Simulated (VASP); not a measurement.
# Rb2Pd (Fmmm) in VASP: further runs

The runs below take Rb2Pd through single point, with PBEsol.

Everything below comes from runs of VASP 6.6.1. Logs are shortened: lines on timing, memory, paths and dates and some standing lists are left out, and cuts for length are marked.

### 1 The cell of the first run

It takes space group Fmmm (No. 69, orthorhombic). The conventional cell has a = 6.577 Å, b = 8.171 Å, c = 9.167 Å, α = 90.00°, β = 90.00°, γ = 90.00°. Rb (site symmetry 222) has 4 Rb at 3.29 to 4.09 Å and 4 Pd at 3.48 Å within 4.3 Å. Within 4.6 Å of Pd (site symmetry mmm) lie 8 Rb at 3.48 Å.

### 2 Single point, PBEsol

Contents of INCAR:

```
ALGO     = Normal         # electronic algorithm
EDIFF    = 1E-6           # SCF threshold, eV
ENCUT    = 520            # plane-wave cutoff, eV
GGA      = PS             # functional
ISIF     = 2              # what is computed and relaxed
ISMEAR   = 0              # smearing method
LASPH    = T              # aspherical terms in the spheres
LCHARG   = T              # write CHGCAR
LELF     = T              # ELF
LREAL    = F              # projectors in reciprocal space
LVHAR    = T            
LWAVE    = F              # write WAVECAR
NBANDS   = 21             # bands
NELM     = 80             # most SCF steps
PREC     = Accurate       # precision mode
SIGMA    = 0.05           # smearing width, eV
```

Contents of KPOINTS:

```
k-points
0
Gamma
  6 6 6
```

Contents of POSCAR:

```
Rb2Pd
1.0
    0.0000000000      4.0854244235      4.5836469142
    3.2882684385      0.0000000000      4.5836469142
    3.2882684385      4.0854244235      0.0000000000
Rb Pd
2 1
Direct
    0.2500000000      0.2500000000      0.2500000000
    0.7500000000      0.7500000000      0.7500000000
    0.0000000000      0.0000000000      0.0000000000
```

Potentials or basis: VASP PAW PBE potentials, release 64 (Rb_sv, Pd).

The run is started by

```console
> cat potpaw_PBE.64/Rb_sv/POTCAR potpaw_PBE.64/Pd/POTCAR > POTCAR
> mpirun -np 1 vasp_std > vasp.out
```

OUTCAR:

```text
EDIFF = 1E-6
   ENCUT = 520
   GGA = PS
   ISIF = 2
   ISMEAR = 0
   LASPH = T
   LREAL = F
   NELM = 80
   PREC = Accurate

 ion  position               nearest neighbor table
   1  0.250  0.250  0.250-   2 3.29   2 3.29   3 3.48   3 3.48   3 3.48   3 3.48   2 4.09   2 4.09
                             2 4.58   2 4.58
   2  0.750  0.750  0.750-   1 3.29   1 3.29   3 3.48   3 3.48   3 3.48   3 3.48   1 4.09   1 4.09
                             1 4.58   1 4.58
   3  0.000  0.000  0.000-   2 3.48   2 3.48   1 3.48   2 3.48   1 3.48   1 3.48   1 3.48   2 3.48

  LATTYP: Found a face centered orthorhombic cell.
 ALAT       =     6.5765368770
 B/A-ratio  =     1.2424242424
 C/A-ratio  =     1.3939393939

  Lattice vectors:

 A1 = (   0.0000000000,   4.0854244235,   4.5836469142)
 A2 = (   3.2882684385,   0.0000000000,   4.5836469142)
 A3 = (   3.2882684385,   4.0854244235,   0.0000000000)

Analysis of symmetry for initial positions (statically):
=====================================================================
 Subroutine PRICEL returns:
 Original cell was already a primitive cell.

 Routine SETGRP: Setting up the symmetry group for a
 face centered orthorhombic supercell.

 Subroutine GETGRP returns: Found  8 space group operations
 (whereof  8 operations were pure point group operations)
 out of a pool of  8 trial point group operations.

The static configuration has the point symmetry D_2h.

Analysis of symmetry for dynamics (positions and initial velocities):
=====================================================================
 Subroutine PRICEL returns:
 Original cell was already a primitive cell.

 Routine SETGRP: Setting up the symmetry group for a
 face centered orthorhombic supercell.

 Subroutine GETGRP returns: Found  8 space group operations
 (whereof  8 operations were pure point group operations)
 out of a pool of  8 trial point group operations.

The dynamic configuration has the point symmetry D_2h.

 Subroutine INISYM returns: Found  8 space group operations
 (whereof  8 operations are pure point group operations),
 and found     1 'primitive' translations

----------------------------------------------------------------------------------------

                                     Primitive cell

  volume of cell :     123.1532

[... 82 lines left out ...]
   ISTART =      0    job   : 0-new  1-cont  2-samecut
   ICHARG =      2    charge: 1-file 2-atom 10-const
   ISPIN  =      1    spin polarized calculation?
   LNONCOLLINEAR =      F non collinear calculations
   LSORBIT =      F    spin-orbit coupling
   LASPH  =      T    aspherical Exc in radial PAW
   ENCUT  =  520.0 eV  38.22 Ry    6.18 a.u.  11.42 10.49  9.75*2*pi/ulx,y,z
   NELM   =     80;   NELMIN=  2; NELMDL= -5     # of ELM steps
   EDIFF  = 0.1E-05   stopping-criterion for ELM
   LREAL  =      F    real-space projection
   EDIFFG = 0.1E-04   stopping-criterion for IOM
   NSW    =      0    number of steps for IOM
   IBRION =     -1    ionic relax: 0-MD 1-quasi-New 2-CG
   NFREE  =      0    steps in history (QN), initial steepest desc. (CG)
   ISIF   =      2    stress and relaxation
   ISYM   =      2    0-nonsym 1-usesym 2-fastsym
   POTIM  = 0.5000    time-step for ionic-motion
   TEBEG  =    0.0;   TEEND  =   0.0 temperature during run
   PSTRESS=    0.0 pullay stress
   NELECT =      28.0000    total number of electrons
   NUPDOWN=      -1.0000    fix difference up-down
   EMIN   =  10.00;   EMAX   =-10.00  energy-range for DOS
   EFERMI =   0.00;   METHOD = LEGACY
   ISMEAR =     0;   SIGMA  =   0.05  broadening in eV -4-tet -1-fermi 0-gaus
   EFERMI_NEDOS =   21; number of points for ismear=-14 and -15
   IALGO  =     38    algorithm
   IMIX   =      4    mixing-type and parameters
     AMIX     =   0.40;   BMIX     =  1.00
     AMIX_MAG =   1.60;   BMIX_MAG =  1.00
  volume/ion in A,a.u.               =      41.05       277.03
  Fermi-wavevector in a.u.,A,eV,Ry     =   0.999184  1.888185 13.583641  0.998369
  Thomas-Fermi vector in A             =   2.131458
   LORBIT       =      0    0 simple, 1 ext, 2 COOP (PROOUT), +10 PAW based schemes
   GGA     = PS    functional components
   LHFCALC =     F    Hartree Fock is set to
   AEXX    =    0.0000 exact exchange contribution
   IVDW    =     0    specifies the selected vdW correction
   LEPSILON=     F    determine dielectric tensor
   LRPA    =     F    only Hartree local field effects (RPA)
 non-spin polarized calculation
 Gauss-broadening in eV      SIGMA  =   0.05
  energy-cutoff  :      520.00
  volume of cell :      123.15
 maximum number of plane-waves:      3339
 NGX is ok and might be reduce to    48
   NGX = 23   NGY = 21   NGZ = 19

 number of electron      28.0000002 magnetization

 Free energy of the ion-electron system (eV)
  ---------------------------------------------------
  ext. energy  EPLUGINS =         0.00000000
  ---------------------------------------------------
  free energy    TOTEN  =        -6.97304244 eV

  energy without entropy =       -6.97304221  energy(sigma->0) =       -6.97304233

 E-fermi :   1.2325     XC(G=0):  -7.6810

 val. band max:        1.0913511509   @ k =   0.5000   0.0000   0.5000
 cond. band min:       1.3654140517   @ k =   0.5000   0.5000   0.0000
 fundamental gap:      0.2740629008
 Fermi energy:         1.2324849981

 k-point     1 :       0.0000    0.0000    0.0000
  band No.  band energies     occupation
      1     -26.6680      2.00000
      2     -26.4269      2.00000
      3     -11.6726      2.00000
      4     -10.6804      2.00000
      5     -10.6466      2.00000
      6     -10.5998      2.00000
[... 565 lines left out ...]
     20       5.8126      0.00000
     21       7.0188      0.00000

 [... further k-points ...]
[... 5 lines left out ...]
  --------------------------------------------------------------------------------------
  -------------------------------------------------------------------------------------
  Total        2.8740681     -0.1863671     -2.2324530      0.0000000      0.0000000      0.0000000
  in kB       37.3905660     -2.4245669    -29.0433908      0.0000000      0.0000000      0.0000000
  external PRESSURE =       1.9742028 kB  Pullay stress =       0.0000000 kB

 VOLUME and BASIS-vectors are now :
 -----------------------------------------------------------------------------
  energy-cutoff  :      520.00
  volume of cell :      123.15
      direct lattice vectors                 reciprocal lattice vectors
     0.000000000  4.085424424  4.583646914    -0.152055712  0.122386305  0.109083446
     3.288268438  0.000000000  4.583646914     0.152055712 -0.122386305  0.109083446
     3.288268438  4.085424424  0.000000000     0.152055712  0.122386305 -0.109083446

 POSITION                                       TOTAL-FORCE (eV/Angst)
 -----------------------------------------------------------------------------------
      1.64413      2.04271      2.29182        -0.000000      0.000000      0.000000
      4.93240      6.12814      6.87547         0.000000     -0.000000     -0.000000
      0.00000      0.00000      0.00000        -0.000000     -0.000000     -0.000000
 -----------------------------------------------------------------------------------
    total drift:                               -0.000000     -0.000000     -0.000000

  FREE ENERGIE OF THE ION-ELECTRON SYSTEM (eV)
  ---------------------------------------------------
  free  energy   TOTEN  =        -6.9730424414 eV

  energy  without entropy=       -6.9730422117  energy(sigma->0) =       -6.97304233
```

stdout:

```text
POSCAR found type information on POSCAR RbPd
 POSCAR found :  2 types and       3 ions
 scaLAPACK will be used
 -----------------------------------------------------------------------------
|                                                                             |
|                                                                             |
|     You enforced a specific xc type in the INCAR file but a different       |
|     I HOPE YOU KNOW WHAT YOU ARE DOING!                                     |
|                                                                             |
 -----------------------------------------------------------------------------

 LDA part: xc-table for (Slater+PW92), standard interpolation
 POSCAR, INCAR and KPOINTS ok, starting setup
 FFT: planning ... GRIDC
 FFT: planning ... GRID_SOFT
 FFT: planning ... GRID
 WAVECAR not read
 entering main loop
```

Wall time 60 s (1 thread of Intel Xeon 6975P-C (Granite Rapids), shared host); peak memory 0.31 GiB.

What came out:

```yaml
Free_energy: -6.9730 eV
Pressure: 0.2 GPa
```

Stress tensor (GPa, compression positive):
```
 3.74  0.00  0.00
 0.00 -0.24  0.00
 0.00  0.00 -2.90
```

Caveat: the cell differs from its parent crystal (strain +e along x and -e along y -0.1000, strain +e along z and -e/2 along x and y +0.1500); the stress differs along the axes, from -3 to 4 GPa; the PAW data sets were made with another functional, which shifts forces and pressure a little.

### 3 Single point, PBEsol

Contents of INCAR:

```
SYSTEM = Rb2Pd
ALGO = Normal ; EDIFF = 1E-7
ENCUT = 520 ; GGA = PS
ISIF = 2 ; ISMEAR = 0
LASPH = .True. ; LCHARG = .False.
LREAL = .False. ; LWAVE = .False.
NBANDS = 21 ; NELM = 100
PREC = Accurate ; SIGMA = 0.05
```

Contents of KPOINTS:

```
k-points
0
Gamma
  6 6 6
  0 0 0
```

Contents of POSCAR:

```
Rb2Pd
1.0
    0.0000000000      4.4840024161      4.1850689217
    3.2882684385      0.0000000000      4.1850689217
    3.2882684385      4.4840024161      0.0000000000
Rb Pd
2 1
Direct
    0.2500000000      0.2500000000      0.2500000000
    0.7500000000      0.7500000000      0.7500000000
    0.0000000000      0.0000000000      0.0000000000
```

Potentials or basis: VASP PAW PBE potentials, release 64 (Rb_sv, Pd).

The run is started by

```console
> cat potpaw_PBE.64/Rb_sv/POTCAR potpaw_PBE.64/Pd/POTCAR > POTCAR
> mpirun -np 1 vasp_std > vasp.out
```

Run time: 72 s. Hardware: 1 thread of Intel Xeon 6975P-C (Granite Rapids), shared host; peak memory 0.31 GiB.

The run converged. Its results:

| Quantity | Value |
| --- | --- |
| Free energy | -7.0082 eV |
| Pressure | 0.2 GPa |
| Band gap on the k mesh | 0.40 eV (least direct gap 0.62 eV) |

Stress tensor (GPa, compression positive):
```
 3.69  0.00  0.00
 0.00 -2.34  0.00
 0.00  0.00 -0.75
```

Levels at points of the mesh, in eV from the valence-band top:
```
           k point  band 11  band 12  band 13  band 14  band 15  band 16  band 17  band 18
(0.00, 0.00, 0.00)    -0.77    -0.70    -0.68    -0.66     1.92     2.25     3.13     3.68
(0.50, 0.00, 0.00)    -0.81    -0.70    -0.65    -0.34     0.83     2.74     3.64     4.03
(0.50, 0.50, 0.00)    -0.80    -0.75    -0.67    -0.03     0.68     2.48     3.71     3.91
(0.50, 0.00, 0.50)    -0.84    -0.76    -0.68    -0.21     0.40     2.35     3.90     4.18
(0.00, 0.50, 0.50)    -0.74    -0.66    -0.61    -0.11     1.61     3.00     3.00     3.15
```

Caveat: the cell differs from its parent crystal (strain +e along x and -e along y -0.1500, strain +e along z and -e/2 along x and y +0.0500); the stress differs along the axes, from -2 to 4 GPa; the PAW data sets were made with another functional, which shifts forces and pressure a little. A k mesh can miss the band edges.
